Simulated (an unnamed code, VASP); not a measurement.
# TaS2: VASP beside the unnamed code

One calculation is typed for both programs; each brings its own data sets. How far apart do they land? The cell is taken from a series of runs on this material, whose earlier steps may have relaxed, scaled, displaced or heated it; both programs get it as it stands.

Method: plane waves, with VASP 6.6.1 beside it; PBEsol, in the unnamed code.

**1. Starting point**

It takes space group P-3m1 (No. 164, trigonal). The conventional cell has a = 3.319 Å, b = 3.319 Å, c = 5.923 Å, α = 90.00°, β = 90.00°, γ = 120.00°. Nearest to Ta lie 6 S at 2.46 Å. Nearest to S lie 3 Ta at 2.46 Å. Farther neighbours and most contacts between anions are not listed.

**2. The unnamed code: relaxation of cell and atoms, PBEsol, pair 1**

The unnamed code runs on its default PAW (the set named soft_2) files.

The relaxed volume is the usual yardstick between codes: in a stiff, nearly cubic crystal its relative difference is about their pressure difference at one cell divided by the bulk modulus.

input.yaml

```yaml
crystal:
  lattice:
    - [3.318721732, 0.0, 0.0]
    - [-1.659360866, 2.874097328, 0.0]
    - [0.0, 0.0, 5.9234179598]
  atoms:
    - { symbol: Ta, position: [0.0, 0.0, 0.0] }
    - { symbol: S, position: [0.3333333333, 0.6666666667, 0.2599300338] }
    - { symbol: S, position: [0.6666666667, 0.3333333333, 0.7400699662] }
kpoints:
  mp_grid: { grid: [18, 18, 10] }
hamiltonian:
  xc: pbesol
scf:
  occupations: { method: gaussian, width: 0.1 }
output:
  forces: true
  stress: true
  eigenvalues: true
  write_density: true
  write_potential: true
  elf: true
  volumetric_format: npy
relax:
  adjacent_minimum: "off"
  f_tol: 0.005
  max_steps: 80
  cell: { stress_tol: 0.05 }
```

Launch:

```console
dft run input.yaml --threads 8 --pin off --max-ram 14336MiB --backend cpu --events-out ev --progress --plain --runs-dir out
```

Numbers of over 12 decimals in the logs are rounded to 6 here.

Log:

```text
Engine: dft, x86_64-unknown-linux-gnu
Pseudopotentials: kind: paw
Pseudopotential: Ta, paw, valence charge 13, recommended cutoff 420 eV (normal), Ta.paw
Pseudopotential: S, paw, valence charge 6, recommended cutoff 420 eV (normal), S.paw
Functional definition: PBEsol
  exchange = pbesol_x
  correlation = pbesol_c
Crystal: 3 atoms, lattice volume = 56.500 Å³
Basis set: ecut = 420 eV, 1111 PW (Γ), exchange–correlation on 48×48×80 points (8 copies of the dense FFT grid, shifted against one another)
Bands: 17, of which v1, the nominal top of the filled ones, is band 13 counted from 1 (12 counted from 0)
Symmetry: 12 space group operations
Space group: P-3m1 (ITA 164), of the structure as read, at distance tolerance 3.8e-5 Å
k-points: 330 of 3240
Non-local potential: Ta, projectors of the file, l = 0: 3, l = 1: 2, l = 2: 2, l = 3: 1
Non-local potential: S, projectors of the file, l = 0: 2, l = 1: 2, l = 2: 2
PAW form: soft (Blöchl's): semilocal exchange-correlation on the pseudo side does not see the compensation charge
PAW frozen core: Ta, regenerated for the run's functional, and the local potential with it (the file was generated under x = pbe(κ = 0.804, μ = 0.219515), c = pbe(β = 0.066725))
PAW frozen core: S, regenerated for the run's functional, and the local potential with it (the file was generated under x = pbe(κ = 0.804, μ = 0.219515), c = pbe(β = 0.066725))
PAW one-centre angular grid: Ta, 590 points (default); XC on 64 Gauss nodes
PAW one-centre angular grid: S, 110 points (default); XC on 64 Gauss nodes
Initial density: superposition of atomic densities (neutral atoms: chi_scale 0, normalization atom), corrected by the library's trained network
Initial wavefunctions: pseudopotential atomic-orbital guess
Functional: x = pbesol(κ = 0.804, μ = 0.123457), c = pbesol(β = 0.046)
SCF iter   1: F=—  HF=-11579.585818 eV  |F-HF|=—  |Δ(HF+E_count)|=         —  Δρ=6.22e-3  dr2=3.73e-2  ethr=1.77e-3  ⟨swp⟩=5.2  Hψ=30632  notcnv=0
preconditioner: auto → Kerker (q_TF=auto, 2.382 Å⁻¹)  [metal: Δε(μ)=0.009 eV  Ē_g=8.796 eV  σ=0.100 eV  W_gap=0.05  n_scr=10 (ndim 8)  ℏωp=20.4 eV  f_vac=0.009  D(μ)=1.51/eV (n_scr^D=10)]
SCF iter   2: F=—  HF=-11579.578579 eV  |F-HF|=—  |Δ(HF+E_count)|=   7.24e-3  Δρ=2.26e-3  dr2=3.30e-3  ethr=1.49e-4  ⟨swp⟩=1.0  Hψ=8250  notcnv=0
SCF iter   3: F=—  HF=-11579.578123 eV  |F-HF|=—  |Δ(HF+E_count)|=   4.57e-4  Δρ=8.46e-4  dr2=5.22e-4  ethr=1.32e-5  ⟨swp⟩=2.0  Hψ=8385  notcnv=0
SCF iter   4: F=—  HF=-11579.578081 eV  |F-HF|=—  |Δ(HF+E_count)|=   4.13e-5  Δρ=1.70e-4  dr2=4.86e-5  ethr=2.09e-6  ⟨swp⟩=2.0  Hψ=8202  notcnv=0
SCF iter   5: F=—  HF=-11579.578037 eV  |F-HF|=—  |Δ(HF+E_count)|=   4.43e-5  Δρ=5.16e-5  dr2=3.62e-6  ethr=1.94e-7  ⟨swp⟩=2.3  Hψ=7676  notcnv=0
SCF iter   6: F=—  HF=-11579.578038 eV  |F-HF|=—  |Δ(HF+E_count)|=   1.49e-6  Δρ=1.44e-5  dr2=2.66e-7  ethr=1.45e-8  ⟨swp⟩=2.0  Hψ=7863  notcnv=0
SCF iter   7: F=-11579.578038 eV  HF=-11579.578038 eV  |F-HF|=1.43e-9  |Δ(HF+E_count)|=   4.65e-8  Δρ=3.59e-6  dr2=8.67e-9  ethr=4.00e-10  ⟨swp⟩=10.2  Hψ=37704  notcnv=0
SCF 1 converged in 7 iterations: F = -11579.578038 eV  dr2 = 8.67e-9
  greatest PAW one-centre occupation: 1.000 electrons in one spin orbital (limit 2), on the Ta atom at site 0 (counted from 0), in its partial waves of l = 0
relax step   1: F+E_penalty+E_count = -11579.57803849 eV  Δ(F+E_penalty+E_count) = +0.000e0 eV  max|allowed force component| = 5.585e-3 eV/Å  Δτ_max = 0.0000 Å  P = +0.079 GPa  Ω = 56.500 Å³  (7 SCF iters, dr2 threshold 1.00e-7 eV, accepted)
[...]
relax step   2: F+E_penalty+E_count = -11579.57806208 eV  Δ(F+E_penalty+E_count) = -2.360e-5 eV  max|allowed force component| = 4.315e-4 eV/Å  Δτ_max = 0.0030 Å  P = -0.010 GPa  Ω = 56.640 Å³  energy of the carried Pulay correction = -2.221e-5 eV  (5 SCF iters, dr2 threshold 4.90e-8 eV, accepted)
[...]
relax step   3: F+E_penalty+E_count = -11579.57808576 eV  Δ(F+E_penalty+E_count) = -2.368e-5 eV  max|allowed force component| = 4.545e-4 eV/Å  Δτ_max = 0.0000 Å  P = -0.009 GPa  Ω = 56.640 Å³  stress off target by 2.51e-2 GPa  SCF on the basis re-selected at this cell (its energy is not comparable with the rows above)  (5 SCF iters)
basis re-selected at this cell: Δ(F+E_penalty+E_count) = -2.368e-5 eV, ΔP = +0.000 GPa vs the last step (what re-selecting the basis moved, of the pressure what is left beyond the Pulay correction that the steps carried, after the strain that the cell walked since its last selection, with what the two solves' SCF thresholds leave and, on support functions, any second-order correction that the steps lacked; it is no m [...]
SCF converged after 5 iterations
Free energy (F): -11579.578086 eV
Harris-Foulkes:  -11579.578086 eV  (|F-HF|=3.64e-12)
Internal energy: -11579.570742 eV  (E = F + TS)
E sigma→0 (E₀):  -11579.574414 eV
Entropy (-TS):   -0.007343 eV (-2.448 meV/atom)
Fermi energy:    10.625067 eV
--- Per-component energies (eV) ---
  E_band       = -184.209656
  E_kinetic    = 580.487750
  E_local      = -1373.549353  (includes V_loc(G=0)·N_el)
  E_nonlocal   = 74.327432
  E_hartree    = 519.677411
  E_xc         = -409.954079
  E_vxc        = -379.489098  (∫ρ·V_xc dr)
  E_paw        = -9440.940512  (= ΣΔE_a)
  E_vpaw       = -125.341353  (= ΣTr[D̂ρ^β])
  E_aug_tail   = 0.000146  (compensation charges beyond the density's cutoff)
  E_ewald      = -1529.957082
  E_core_change = 0.337545  (= ΣΔE_core)
  E_smearing   = -0.007343  (= −TS)
  E_closure    = 0.000000  (closes the sum)
  Σ components = -11579.578086   (vs F -11579.578086, Δ=0.00e0)
--- Forces (eV/Å), atoms counted from 1 ---
  atom   1  Ta    -0.00000000    -0.00000000     0.00000000
  atom   2  S     -0.00000000    -0.00000000    -0.00045450
  atom   3  S      0.00000000     0.00000000     0.00045450
  max |Σ_I F_I| component: 2.31e-18 eV/Å
--- Stress (GPa, compression-positive) ---
       -0.025144      -0.000000       0.000000
       -0.000000      -0.025144      -0.000000
        0.000000      -0.000000       0.021956
  P = ⅓ Tr σ = -0.0094 GPa (-0.094 kbar)
--- Band table (eV; the first three rows and the last of 330) ---
  k-point 0: bands = [... 9 lower, 9.3419, 10.1013, 10.1013, 10.5606, 10.8247, 10.8247, 14.4924, 14.4924]
  k-point 1: bands = [... 9 lower, 9.0188, 10.0851, 10.0851, 10.7958, 10.8219, 10.8219, 14.5321, 14.5321]
  k-point 2: bands = [... 9 lower, 8.3913, 10.0434, 10.0434, 10.8145, 10.8145, 11.1694, 14.6380, 14.6380]
  k-point 329: bands = [... 9 lower, 6.7820, 7.1143, 7.1143, 11.9178, 11.9178, 12.2155, 15.8018, 15.8018]
--- Relaxed structure (2 steps of the walk, 2 accepted, 1 SCFs on fresh bases) ---
  F+E_penalty+E_count = -11579.57808576 eV   max|allowed force component| = 4.545e-4 eV/Å   (the final SCF, on the basis selected at the relaxed cell)
  cell:  # Å, volume = 56.6400 Å³
    - [3.319324, 0, 5.659052504325539e-19]
    - [-1.659662, 2.874619, 0]
    - [1.0100555559200911e-18, 5.05027777960036e-19, 5.935990]
  atoms:
    - { symbol: Ta, position: [0, 0, 0] }
    - { symbol: S, position: [0.333333, 0.666667, 0.259424] }
    - { symbol: S, position: [0.666667, 0.333333, 0.740576] }
```

The job ended after 7.1 s (8 threads of Intel Xeon Platinum 8259CL at 2.50GHz (Skylake/Cascade Lake), shared host; peak memory 0.7 GiB).

**3. VASP: relaxation of cell and atoms, PBEsol, pair 1**

The same cell, functional, mesh and smearing now go to VASP, with its own data sets.

Lines of VASP's logs that name or quote its potential files are left out.

INCAR

```
SYSTEM = TaS2
PREC = Accurate
ENCUT = 500
EDIFF = 1E-07
NELM = 120
ISMEAR = 0
SIGMA = 0.1
LREAL = .FALSE.
ALGO = Normal
GGA = PS
NBANDS = 17
LASPH = .TRUE.
LORBIT = 11
LWAVE = .FALSE.
LCHARG = .FALSE.
ISIF = 3
IBRION = 2
NSW = 80
EDIFFG = -0.005
GGA_COMPAT = .FALSE.
NELMIN = 4
KPAR = 2
```

POSCAR

```
TaS2
1.0
    3.3187220000      0.0000000000      0.0000000000
   -1.6593610000      2.8740970000      0.0000000000
    0.0000000000      0.0000000000      5.9234180000
Ta S
1 2
Direct
    0.0000000000      0.0000000000      0.0000000000
    0.3333333913      0.6666667826      0.2599299931
    0.6666666087      0.3333332174      0.7400700069
```

KPOINTS

```
Automatic mesh
0
Gamma
18 18 10
0 0 0
```

The projector-augmented-wave data sets are Ta_pv and S (PBE family, release 64).

Launch:

```console
mpirun -np 2 vasp_std
```

Log:

```text
[banner, memory and clock lines left out]
running    2 mpi-ranks, on    1 nodes
 distrk:  each k-point on    1 cores,    2 groups
 distr:  one band on    1 cores,    1 groups

 POSCAR found type information on POSCAR TaS
 POSCAR found :  2 types and       3 ions
|                                                                             |
|               ----> ADVICE to this user running VASP <----                  |
|                                                                             |
|     You enforced a specific xc type in the INCAR file but a different       |
|     [... a line on the potential file left out ...]
|     I HOPE YOU KNOW WHAT YOU ARE DOING!                                     |
|                                                                             |

 LDA part: xc-table for (Slater+PW92), standard interpolation
 POSCAR, INCAR and KPOINTS ok, starting setup
 FFT: planning ... GRIDC
 FFT: planning ... GRID_SOFT
 FFT: planning ... GRID
 WAVECAR not read
 entering main loop
       N       E                     dE             d eps       ncg     rms          rms(c)
DAV:   1     0.143942311306E+03    0.14394E+03   -0.11371E+04 11228   0.119E+03
DAV:   2    -0.199145141076E+02   -0.16386E+03   -0.16115E+03 14646   0.294E+02
DAV:   3    -0.259522016406E+02   -0.60377E+01   -0.59783E+01 14869   0.545E+01
DAV:   4    -0.260191218608E+02   -0.66920E-01   -0.66860E-01 15099   0.621E+00
DAV:   5    -0.260202220426E+02   -0.11002E-02   -0.11000E-02 15323   0.776E-01    0.200E+01
DAV:   6    -0.247245349744E+02    0.12957E+01   -0.56570E+00 13282   0.148E+01    0.103E+01
DAV:   7    -0.246003950344E+02    0.12414E+00   -0.81417E-01 12882   0.511E+00    0.427E+00
DAV:   8    -0.245818471413E+02    0.18548E-01   -0.15930E-01 15097   0.256E+00    0.978E-01
DAV:   9    -0.245791603402E+02    0.26868E-02   -0.72656E-03 14094   0.635E-01    0.435E-01
DAV:  10    -0.245788458145E+02    0.31453E-03   -0.33261E-03 13267   0.366E-01    0.835E-02
DAV:  11    -0.245788565635E+02   -0.10749E-04   -0.28903E-04 12903   0.104E-01    0.359E-02
DAV:  12    -0.245788690129E+02   -0.12449E-04   -0.38308E-05 14091   0.465E-02    0.130E-02
DAV:  13    -0.245788678995E+02    0.11135E-05   -0.13708E-05 13759   0.247E-02    0.383E-03
DAV:  14    -0.245788679992E+02   -0.99734E-07   -0.10320E-06 14354   0.715E-03    0.270E-03
DAV:  15    -0.245788679714E+02    0.27836E-07   -0.90488E-08  9701   0.236E-03
   1 F= -.24578868E+02 E0= -.24575205E+02  d E =-.245789E+02
[...]
2 F= -.24578744E+02 E0= -.24575083E+02  d E =0.123915E-03
[...]
3 F= -.24578919E+02 E0= -.24575257E+02  d E =-.512002E-04
[...]
4 F= -.24578919E+02 E0= -.24575257E+02  d E =-.512604E-04
 curvature:  -0.18 expect dE=-0.195E-05 dE for cont linesearch -0.232E-09
 trial: gam= 0.03896 g(F)=  0.657E-06 g(S)=  0.103E-04 ort =-0.620E-06 (trialstep = 0.871E+00)
 search vector abs. value=  0.113E-04
 bond charge predicted
       N       E                     dE             d eps       ncg     rms          rms(c)
DAV:   1    -0.245789434433E+02   -0.24201E-04   -0.81566E-04 11298   0.196E-01    0.273E-02
DAV:   2    -0.245789288362E+02    0.14607E-04   -0.86342E-05 13817   0.534E-02    0.144E-02
DAV:   3    -0.245789268663E+02    0.19699E-05   -0.61154E-06 14366   0.169E-02    0.550E-03
DAV:   4    -0.245789262094E+02    0.65686E-06   -0.22266E-06 14615   0.891E-03    0.279E-03
DAV:   5    -0.245789261993E+02    0.10123E-07   -0.16738E-07  7511   0.286E-03
   5 F= -.24578926E+02 E0= -.24575270E+02  d E =-.696750E-05
 trial-energy change:   -0.000007  1 .order   -0.000007   -0.000009   -0.000004
 step:   1.6310(harm=  1.6310)  dis= 0.00013  next Energy=   -24.578928 (dE=-0.889E-05)
 reached required accuracy - stopping structural energy minimisation
```

Parts of OUTCAR (step 3):

```text
ion  position               nearest neighbor table
   1  0.000  0.000  0.000-   3 2.46   2 2.46   3 2.46   2 2.46   3 2.46   2 2.46
   2  0.333  0.667  0.260-   1 2.46   1 2.46   1 2.46
   3  0.667  0.333  0.740-   1 2.46   1 2.46   1 2.46

  LATTYP: Found a hexagonal cell.
 ALAT       =     3.3187220000
 C/A-ratio  =     1.7848491076

 Subroutine GETGRP returns: Found 12 space group operations
 (whereof 12 operations were pure point group operations)

The static configuration has the point symmetry D_3d.

 Found    330 irreducible k-points:

   k-points           NKPTS =    330   k-points in BZ     NKDIM =    330   number of bands    NBANDS=     17

   dimension x,y,z NGX =    24 NGY =   24 NGZ =   48
   dimension x,y,z NGXF=    48 NGYF=   48 NGZF=   96

   ENCUT  =  500.0 eV  36.75 Ry    6.06 a.u.   6.05  6.05 10.80*2*pi/ulx,y,z

   NELECT =      23.0000    total number of electrons

 k-points in reciprocal lattice and weights: Automatic mesh
   0.00000000  0.00000000  0.00000000       0.000
   0.05555556 -0.00000000  0.00000000       0.002
   0.11111111 -0.00000000  0.00000000       0.002
   0.16666667  0.00000000  0.00000000       0.002
   0.22222222  0.00000000  0.00000000       0.002
   0.27777778  0.00000000  0.00000000       0.002
   0.33333333 -0.00000000  0.00000000       0.002
   0.38888889  0.00000000  0.00000000       0.002
   0.44444444  0.00000000  0.00000000       0.002
[...]
0.33333333  0.27777778  0.50000000       0.004
   0.33333333  0.33333333  0.50000000       0.001

 average (electrostatic) potential at core
       1 -37.6763       2 -86.2719       3 -86.2719

 E-fermi :   5.5952

 k-point     1 :       0.0000    0.0000    0.0000
  band No.  band energies     occupation
    ...
      8       1.8311      2.00000
      9       4.3233      2.00000
     10       5.0822      2.00000
     11       5.0822      2.00000
     12       5.5272      1.66386
     13       5.8028      0.00333
     14       5.8028      0.00333
     15       9.4627      0.00000
     16       9.4627      0.00000
     17      10.9634      0.00000

 k-point     2 :       0.0556   -0.0000    0.0000
  band No.  band energies     occupation
    ...
      8       1.8566      2.00000
      9       4.3593      2.00000
     10       4.6123      2.00000
     11       4.8242      2.00000
     12       5.5595      1.38629
     13       5.9990      0.00000
     14       6.0618      0.00000
     15       9.3441      0.00000
     16       9.4638      0.00000
     17      11.2068      0.00000

 k-point     3 :       0.1111   -0.0000    0.0000
  band No.  band energies     occupation
    ...
      8       1.9249      2.00000
      9       3.7484      2.00000
     10       4.4113      2.00000
     11       4.4124      2.00000
     12       5.5026      1.80954
     13       6.2634      0.00000
     14       6.4739      0.00000
     15       9.2220      0.00000
     16       9.4917      0.00000
     17      11.7470      0.00000

  Total       -0.0043998     -0.0043998      0.0085666      0.0000000      0.0000000      0.0000000
  in kB       -0.1246343     -0.1246343      0.2426692      0.0000000      0.0000000      0.0000000
  external PRESSURE =      -0.0021998 kB  Pullay stress =       0.0000000 kB

  energy-cutoff  :      500.00
  volume of cell :       56.56
      direct lattice vectors                 reciprocal lattice vectors
     3.319038293  0.000000000 -0.000000000     0.301292095  0.173951106 -0.000000000
    -1.659519147  2.874370918 -0.000000000    -0.000000000  0.347902212 -0.000000000
     0.000000000  0.000000000  5.928556292    -0.000000000  0.000000000  0.168675129

 POSITION                                       TOTAL-FORCE (eV/Angst)
 -----------------------------------------------------------------------------------
     -1.65952      2.87437     -0.00000        -0.000000     -0.000000      0.000000
      0.00000      1.91625      1.54136         0.000000      0.000000     -0.003930
      1.65952      0.95812      4.38719        -0.000000     -0.000000      0.003930
 -----------------------------------------------------------------------------------
    total drift:                               -0.000000      0.000000     -0.000000

  FREE ENERGIE OF THE ION-ELECTRON SYSTEM (eV)
  ---------------------------------------------------
  free  energy   TOTEN  =       -24.5789261993 eV

  energy  without entropy=      -24.5716129535  energy(sigma->0) =      -24.57526958

 reached required accuracy - stopping structural energy minimisation

 total charge
# of ion       s       p       d       tot
------------------------------------------
    1        0.308   6.223   2.311   8.842
    2        1.350   2.357   0.000   3.707
    3        1.350   2.357   0.000   3.707
--------------------------------------------------
tot          3.008  10.938   2.311  16.256

[... 3 further parts left out ...]
```

CONTCAR:

```
TaS2
   1.00000000000000
     3.3190382931959284    0.0000000000000000   -0.0000000000000000
    -1.6595191465979642    2.8743709177827417   -0.0000000000000000
     0.0000000000000000    0.0000000000000000    5.9285562916347008
  Ta              S
     1     2
Direct
     0.0000000000000000    1.0000000000000000    0.0000000000000000
     0.3333333913000018    0.6666667825999966    0.2599894866834694
     0.6666666086999982    0.3333332174000034    0.7400105133165304
```

This run has no spin polarisation. Its electron count is odd, so without a moment it is a metal by construction. The run keeps the 12 symmetry operations of its start, so it cannot find a distortion of lower symmetry.

**4. Differences**

Known differences besides the potentials themselves: the data sets hold 25 valence electrons in the unnamed code (on its default PAW (the set named soft_2) files) and 23 in VASP; the cutoff is 420 eV in the unnamed code and 500 eV in VASP; the unnamed code makes its cores anew for this functional, VASP keeps those of its PBE data sets; the unnamed code adds a Pulay correction to the stress that steers its cell, VASP none. Total energies have different zeros and are not compared.

The two programs side by side:

```
                                         quantity  unnamed  VASP  difference
                                      volume (Å³)   56.64  56.56     +0.14 %
edge a after relaxation, in the typed setting (Å)   3.319  3.319     +0.01 %
edge c after relaxation, in the typed setting (Å)   5.936  5.929     +0.12 %
```

(Part 1 of 2 ends here.)

[Lines on the potential files, build, host, timing and source positions are cut from VASP's logs without a mark.]

[Logs are printed without paths, hosts, clocks, repeated set-up lines and the standing remarks that a program may print on its own settings, such as how far it seeks lower states.]

[Hosts, paths, dates, database ids (printed as entryN), source tags and the programs' standing remarks are cut or masked in the printed files.]

[VASP runs that did not converge can be left out without a line of their own.]
